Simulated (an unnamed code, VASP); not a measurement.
# Cross-check of AlCo between VASP and the unnamed code, part 2 of 2

Wanted: the spread between two codes on one cell, functional and k mesh. The cell is taken from a series of runs on this material, whose earlier steps may have relaxed, scaled, displaced or heated it; both programs get it as it stands.

VASP 6.6.1 and the unnamed code.

So far: Starting point; the unnamed code: zone-centre phonons, PBEsol.

## 3. VASP: zone-centre phonons, PBEsol

Level of this step: PBEsol, no spin polarisation; plane waves and PAW (Al, Co) (VASP).

The same cell, functional, mesh and smearing now go to VASP, with its own data sets.

Lines of VASP's logs that name or quote its potential files are left out.

Input file INCAR:

```
SYSTEM = AlCo
PREC = Accurate
ENCUT = 600
EDIFF = 1E-08
NELM = 120
ISMEAR = 1
SIGMA = 0.2
LREAL = .FALSE.
ALGO = Normal
GGA = PS
NBANDS = 12
LASPH = .TRUE.
LORBIT = 11
LWAVE = .FALSE.
LCHARG = .FALSE.
ISIF = 2
IBRION = 8
GGA_COMPAT = .FALSE.
KPAR = 2
```

Input file POSCAR:

```
AlCo
1.0
    2.8306383192      0.0000000000      0.0000000000
    0.0000000000      2.8306383192      0.0000000000
    0.0000000000      0.0000000000      2.7939868382
Al Co
1 1
Direct
    0.0000000000      0.0000000000      0.0000000000
    0.5000000000      0.5000000000      0.5000000000
```

Input file KPOINTS:

```
Automatic mesh
0
Gamma
16 16 16
0 0 0
```

The projector-augmented-wave data sets are Al and Co (PBE family, release 64).

Run with:

```sh
mpirun -np 2 vasp_std
```

Numbers of over 12 decimals in the logs are rounded to 6 here.

The log of the run:

```text
[banner, memory and clock lines left out]
running    2 mpi-ranks, on    1 nodes
 distrk:  each k-point on    1 cores,    2 groups
 distr:  one band on    1 cores,    1 groups

 POSCAR found type information on POSCAR AlCo
 POSCAR found :  2 types and       2 ions
|                                                                             |
|               ----> ADVICE to this user running VASP <----                  |
|                                                                             |
|     You enforced a specific xc type in the INCAR file but a different       |
|     [... a line on the potential file left out ...]
|     I HOPE YOU KNOW WHAT YOU ARE DOING!                                     |
|                                                                             |

 LDA part: xc-table for (Slater+PW92), standard interpolation
 POSCAR, INCAR and KPOINTS ok, starting setup
 FFT: planning ... GRIDC
 FFT: planning ... GRID_SOFT
 FFT: planning ... GRID
 WAVECAR not read
 entering main loop
       N       E                     dE             d eps       ncg     rms          rms(c)
DAV:   1     0.400569508675E+02    0.40057E+02   -0.58776E+03  9776   0.119E+03
DAV:   2    -0.132071712017E+02   -0.53264E+02   -0.49046E+02  9948   0.194E+02
DAV:   3    -0.149741906694E+02   -0.17670E+01   -0.17497E+01 11744   0.416E+01
DAV:   4    -0.150016768939E+02   -0.27486E-01   -0.27476E-01 10912   0.466E+00
DAV:   5    -0.150025731864E+02   -0.89629E-03   -0.89627E-03 11932   0.932E-01    0.136E+01
DAV:   6    -0.178380725944E+02   -0.28355E+01   -0.67369E+01 10808   0.113E+02    0.179E+01
DAV:   7    -0.131266169800E+02    0.47115E+01   -0.31275E+01 10900   0.715E+01    0.196E+00
DAV:   8    -0.130935071070E+02    0.33110E-01   -0.20741E-01 10648   0.370E+00    0.118E+00
DAV:   9    -0.130790154101E+02    0.14492E-01   -0.22643E-02 12980   0.190E+00    0.316E-01
DAV:  10    -0.130784995846E+02    0.51583E-03   -0.46024E-04 11192   0.179E-01    0.145E-01
DAV:  11    -0.130784770225E+02    0.22562E-04   -0.23052E-05 12048   0.416E-02    0.928E-03
DAV:  12    -0.130784763184E+02    0.70406E-06   -0.23245E-06 12908   0.164E-02    0.549E-03
DAV:  13    -0.130784762811E+02    0.37278E-07   -0.14607E-07 11696   0.306E-03    0.103E-03
DAV:  14    -0.130784763184E+02   -0.37234E-07   -0.34639E-09  6624   0.595E-04    0.322E-04
DAV:  15    -0.130784763282E+02   -0.97854E-08   -0.69523E-10  5596   0.257E-04
   1 F= -.13078476E+02 E0= -.13078922E+02  d E =0.133553E-02
 Linear response reoptimize wavefunctions to high precision
DAV:   1    -0.130784763291E+02   -0.99089E-09   -0.24292E-10  6180   0.168E-04
DAV:   2    -0.130784763291E+02    0.85265E-11   -0.48652E-11  5452   0.739E-05
 Linear response DOF=           4
 Linear response progress:
  Degree of freedom:   1/  4
       N       E                     dE             d eps       ncg     rms          rms(c)
RMM:   1    -0.613824749036E-02   -0.61382E-02    0.17452E-03 39036   0.641E-01
RMM:   2    -0.582723628984E-02    0.31101E-03   -0.11750E-04 26222   0.229E-01    0.611E-02
RMM:   3    -0.581371703770E-02    0.13519E-04   -0.12063E-04 28362   0.849E-02    0.299E-02
RMM:   4    -0.589428954578E-02   -0.80573E-04   -0.46209E-05 28397   0.503E-02    0.600E-03
RMM:   5    -0.590123923990E-02   -0.69497E-05   -0.29788E-06 28969   0.126E-02    0.229E-03
RMM:   6    -0.590306634681E-02   -0.18271E-05   -0.17601E-07 27151   0.401E-03    0.128E-03
RMM:   7    -0.590317318000E-02   -0.10683E-06   -0.30553E-08 26365   0.226E-03    0.620E-04
RMM:   8    -0.590303232854E-02    0.14085E-06   -0.98455E-09 30858   0.674E-04    0.324E-04
RMM:   9    -0.590336115017E-02   -0.32882E-06   -0.10039E-09 31154   0.182E-04    0.117E-05
RMM:  10    -0.590332611809E-02    0.35032E-07   -0.23645E-12 31403   0.531E-05    0.197E-05
RMM:  11    -0.590334430114E-02   -0.18183E-07   -0.49291E-11 30701   0.182E-05    0.298E-06
RMM:  12    -0.590334081492E-02    0.34862E-08   -0.55740E-11 30992   0.862E-06    0.476E-07
 first order change of Fermi-energy   0.76287E-04
 force on displaced ion       1 direction 1 :  -8.046   0.000   0.000
 Linear response progress:
  Degree of freedom:   2/  4
       N       E                     dE             d eps       ncg     rms          rms(c)
RMM:   1    -0.589297491637E-02   -0.58930E-02    0.86583E-04 21479   0.618E-01
RMM:   2    -0.559897226437E-02    0.29400E-03   -0.13397E-04 14689   0.218E-01    0.587E-02
RMM:   3    -0.559024504056E-02    0.87272E-05   -0.10555E-04 15746   0.795E-02    0.292E-02
RMM:   4    -0.566835424162E-02   -0.78109E-04   -0.41872E-05 15732   0.480E-02    0.581E-03
RMM:   5    -0.567526104767E-02   -0.69068E-05   -0.25696E-06 16081   0.120E-02    0.227E-03
RMM:   6    -0.567721464177E-02   -0.19536E-05   -0.12970E-07 15532   0.328E-03    0.982E-04
RMM:   7    -0.567723681953E-02   -0.22178E-07   -0.25028E-08 14787   0.175E-03    0.580E-04
RMM:   8    -0.567712506672E-02    0.11175E-06   -0.45417E-09 17122   0.540E-04    0.310E-04
RMM:   9    -0.567742848473E-02   -0.30342E-06   -0.72245E-10 17040   0.151E-04    0.928E-06
RMM:  10    -0.567739645193E-02    0.32033E-07   -0.46270E-11 17311   0.500E-05    0.159E-05
RMM:  11    -0.567741291260E-02   -0.16461E-07    0.23017E-12 16957   0.173E-05    0.319E-06
RMM:  12    -0.567741010342E-02    0.28092E-08   -0.76156E-11 16949   0.831E-06    0.363E-07
 first order change of Fermi-energy   0.85026E-04
 force on displaced ion       1 direction 3 :   0.000  -0.000  -8.019
 Linear response progress:
  Degree of freedom:   3/  4
       N       E                     dE             d eps       ncg     rms          rms(c)
RMM:   1    -0.167930264722E+00   -0.16793E+00   -0.10482E-01 26063   0.259E+00
RMM:   2    -0.167619140335E+00    0.31112E-03   -0.26541E-03 26242   0.537E-01    0.168E-01
RMM:   3    -0.167547397721E+00    0.71743E-04   -0.17669E-04 27519   0.111E-01    0.100E-01
RMM:   4    -0.167921043529E+00   -0.37365E-03   -0.22111E-04 29232   0.113E-01    0.730E-03
RMM:   5    -0.167887901654E+00    0.33142E-04   -0.52621E-06 30079   0.237E-02    0.529E-03
RMM:   6    -0.167874166581E+00    0.13735E-04   -0.36045E-07 27181   0.700E-03    0.404E-03
RMM:   7    -0.167837963241E+00    0.36203E-04   -0.11295E-07 25673   0.462E-03    0.194E-04
RMM:   8    -0.167835410616E+00    0.25526E-05   -0.19765E-08 31388   0.134E-03    0.115E-04
RMM:   9    -0.167835815694E+00   -0.40508E-06   -0.30089E-09 31765   0.320E-04    0.428E-05
RMM:  10    -0.167835993613E+00   -0.17792E-06   -0.12714E-09 31961   0.103E-04    0.981E-06
RMM:  11    -0.167835976307E+00    0.17306E-07   -0.13462E-09 32365   0.424E-05    0.389E-06
RMM:  12    -0.167835946508E+00    0.29800E-07   -0.13216E-09 31827   0.283E-05    0.156E-06
RMM:  13    -0.167835951584E+00   -0.50757E-08   -0.13322E-09 31084   0.218E-05    0.411E-07
 first order change of Fermi-energy   0.12990E-02
 force on displaced ion       2 direction 1 :  -8.044   0.000   0.000
 Linear response progress:
  Degree of freedom:   4/  4
       N       E                     dE             d eps       ncg     rms          rms(c)
RMM:   1    -0.167440707050E+00   -0.16744E+00   -0.10392E-01 14496   0.259E+00
RMM:   2    -0.167255905548E+00    0.18480E-03   -0.26666E-03 14581   0.533E-01    0.169E-01
RMM:   3    -0.167153078700E+00    0.10283E-03   -0.17537E-04 15279   0.112E-01    0.101E-01
RMM:   4    -0.167502709994E+00   -0.34963E-03   -0.23889E-04 16134   0.118E-01    0.796E-03
RMM:   5    -0.167477162032E+00    0.25548E-04   -0.59408E-06 16546   0.261E-02    0.635E-03
RMM:   6    -0.167463318117E+00    0.13844E-04   -0.38899E-07 14915   0.729E-03    0.471E-03
RMM:   7    -0.167415603754E+00    0.47714E-04   -0.18409E-07 14964   0.515E-03    0.443E-04
RMM:   8    -0.167415311427E+00    0.29233E-06   -0.23433E-08 17134   0.128E-03    0.272E-04
RMM:   9    -0.167417625854E+00   -0.23144E-05   -0.61523E-09 16710   0.644E-04    0.822E-05
RMM:  10    -0.167416855029E+00    0.77083E-06   -0.11502E-09 17456   0.220E-04    0.213E-05
RMM:  11    -0.167416857070E+00   -0.20409E-08   -0.12735E-09 17734   0.611E-05    0.541E-06
 first order change of Fermi-energy   0.26816E-02
 force on displaced ion       2 direction 3 :   0.000   0.000  -8.017
 Linear response finished
```

Parts of OUTCAR (step 3):

```text
ion  position               nearest neighbor table
   1  0.000  0.000  0.000-   2 2.44   2 2.44   2 2.44   2 2.44   2 2.44   2 2.44   2 2.44   2 2.44

  LATTYP: Found a simple tetragonal cell.
 ALAT       =     2.8306383192
 C/A-ratio  =     0.9870518672

 Subroutine GETGRP returns: Found 16 space group operations
 (whereof 16 operations were pure point group operations)

The static configuration has the point symmetry D_4h.

 Found    405 irreducible k-points:

   k-points           NKPTS =    405   k-points in BZ     NKDIM =    405   number of bands    NBANDS=     12

   dimension x,y,z NGX =    24 NGY =   24 NGZ =   24
   dimension x,y,z NGXF=    48 NGYF=   48 NGZF=   48

   ENCUT  =  600.0 eV  44.10 Ry    6.64 a.u.   5.65  5.65  5.58*2*pi/ulx,y,z

   NELECT =      12.0000    total number of electrons

 k-points in reciprocal lattice and weights: Automatic mesh
   0.00000000  0.00000000  0.00000000       0.000
   0.06250000  0.00000000  0.00000000       0.001
   0.12500000  0.00000000  0.00000000       0.001
   0.18750000  0.00000000  0.00000000       0.001
   0.25000000  0.00000000  0.00000000       0.001
   0.31250000  0.00000000  0.00000000       0.001
   0.37500000  0.00000000  0.00000000       0.001
   0.43750000  0.00000000  0.00000000       0.001
   0.50000000  0.00000000  0.00000000       0.000
[...]
0.50000000  0.43750000  0.50000000       0.001
   0.50000000  0.50000000  0.50000000       0.000

 average (electrostatic) potential at core
       1 -68.4423       2 -77.2141

  Total        0.0128726      0.0128726      0.3566078      0.0000000     -0.0000000      0.0000000
  in kB        0.9212621      0.9212621     25.5216256      0.0000000     -0.0000000      0.0000000
  external PRESSURE =       9.1213832 kB  Pullay stress =       0.0000000 kB

  energy-cutoff  :      600.00
  volume of cell :       22.39
      direct lattice vectors                 reciprocal lattice vectors
     2.830638319  0.000000000  0.000000000     0.353277207  0.000000000  0.000000000
     0.000000000  2.830638319  0.000000000     0.000000000  0.353277207  0.000000000
     0.000000000  0.000000000  2.793986838     0.000000000  0.000000000  0.357911493

 POSITION                                       TOTAL-FORCE (eV/Angst)
 -----------------------------------------------------------------------------------
      0.00000      0.00000      0.00000         0.000000      0.000000      0.000000
      1.41532      1.41532      1.39699         0.000000      0.000000      0.000000
 -----------------------------------------------------------------------------------
    total drift:                                0.000000     -0.000000     -0.000000

 Eigenvectors and eigenvalues of the dynamical matrix
 ----------------------------------------------------

   1 f  =   10.307386 THz    64.763215 2PiTHz  343.817382 cm-1    42.627903 meV
             X         Y         Z           dx          dy          dz
      0.000000  0.000000  0.000000     0.000000    0.828262    0.000000
      1.415319  1.415319  1.396993     0.000000   -0.560341    0.000000

   2 f  =   10.307386 THz    64.763215 2PiTHz  343.817382 cm-1    42.627903 meV
             X         Y         Z           dx          dy          dz
      0.000000  0.000000  0.000000     0.828262    0.000000    0.000000
      1.415319  1.415319  1.396993    -0.560341    0.000000    0.000000

   3 f  =   10.289877 THz    64.653201 2PiTHz  343.233335 cm-1    42.555491 meV
             X         Y         Z           dx          dy          dz
      0.000000  0.000000  0.000000     0.000000    0.000000    0.828246
      1.415319  1.415319  1.396993     0.000000    0.000000   -0.560365

   4 f/i=    0.000422 THz     0.002654 2PiTHz    0.014091 cm-1     0.001747 meV
             X         Y         Z           dx          dy          dz
      0.000000  0.000000  0.000000     0.000000    0.000000   -0.560365
      1.415319  1.415319  1.396993     0.000000    0.000000   -0.828246

   5 f/i=    0.000715 THz     0.004496 2PiTHz    0.023866 cm-1     0.002959 meV
             X         Y         Z           dx          dy          dz
      0.000000  0.000000  0.000000    -0.000000    0.560341    0.000000
      1.415319  1.415319  1.396993    -0.000000    0.828262    0.000000

   6 f/i=    0.000715 THz     0.004496 2PiTHz    0.023866 cm-1     0.002959 meV
             X         Y         Z           dx          dy          dz
      0.000000  0.000000  0.000000    -0.560341    0.000000    0.000000
      1.415319  1.415319  1.396993    -0.828262    0.000000    0.000000

 ELASTIC MODULI CONTR FROM IONIC RELAXATION (kBar)
 Direction    XX          YY          ZZ          XY          YZ          ZX
 --------------------------------------------------------------------------------
 XX           0.0000      0.0000      0.0000      0.0000      0.0000      0.0000
 YY           0.0000      0.0000      0.0000      0.0000      0.0000      0.0000
 ZZ           0.0000      0.0000      0.0000      0.0000      0.0000      0.0000
 XY           0.0000      0.0000      0.0000      0.0000      0.0000      0.0000
 YZ           0.0000      0.0000      0.0000      0.0000      0.0000      0.0000
 ZX           0.0000      0.0000      0.0000      0.0000      0.0000      0.0000
 --------------------------------------------------------------------------------
```

## 4. Side by side

Known differences besides the potentials themselves: the data sets hold 20 valence electrons in the unnamed code (on its PAW soft_1 files) and 12 in VASP; the cutoff is 420 eV in the unnamed code and 600 eV in VASP; the unnamed code makes its cores anew for this functional, VASP keeps those of its PBE data sets. Total energies have different zeros and are not compared.

Compared:

```tsv
quantity	unnamed code	VASP	difference
optical mode 1 (cm⁻¹)	342.0	343.2	-0.36 %
optical mode 2 to 3 (cm⁻¹)	342.5	343.8	-0.39 %
```

Modes are paired by rising frequency, not by their patterns, so a pair may set unlike modes beside each other; they are those without the splitting of longitudinal modes.

## 5. Outcome

| Quantity | Value |
| --- | --- |
| r.m.s. difference of the optical zone-centre modes, each program's sorted by frequency (zone-centre phonons, PBEsol) | 1.3 cm⁻¹ |

**Reading.** The r.m.s. difference of the optical zone-centre modes, each program's sorted by frequency is 1.3 cm⁻¹ (zone-centre phonons, PBEsol). The data sets hold unlike numbers of valence electrons (20 in the unnamed code and 12 in VASP), so part of the differences may come from the potentials. Such differences can come from data sets, numerical settings and the points named under the comparisons, not from the functional's error against experiment.

[Lines on the potential files, build, host, timing and source positions are cut from VASP's logs without a mark.]

[Logs are printed without paths, hosts, clocks, repeated set-up lines and the standing remarks that a program may print on its own settings, such as how far it seeks lower states.]

[Hosts, paths, dates, database ids (printed as entryN), source tags and the programs' standing remarks are cut or masked in the printed files.]

[VASP runs that did not converge can be left out without a line of their own.]
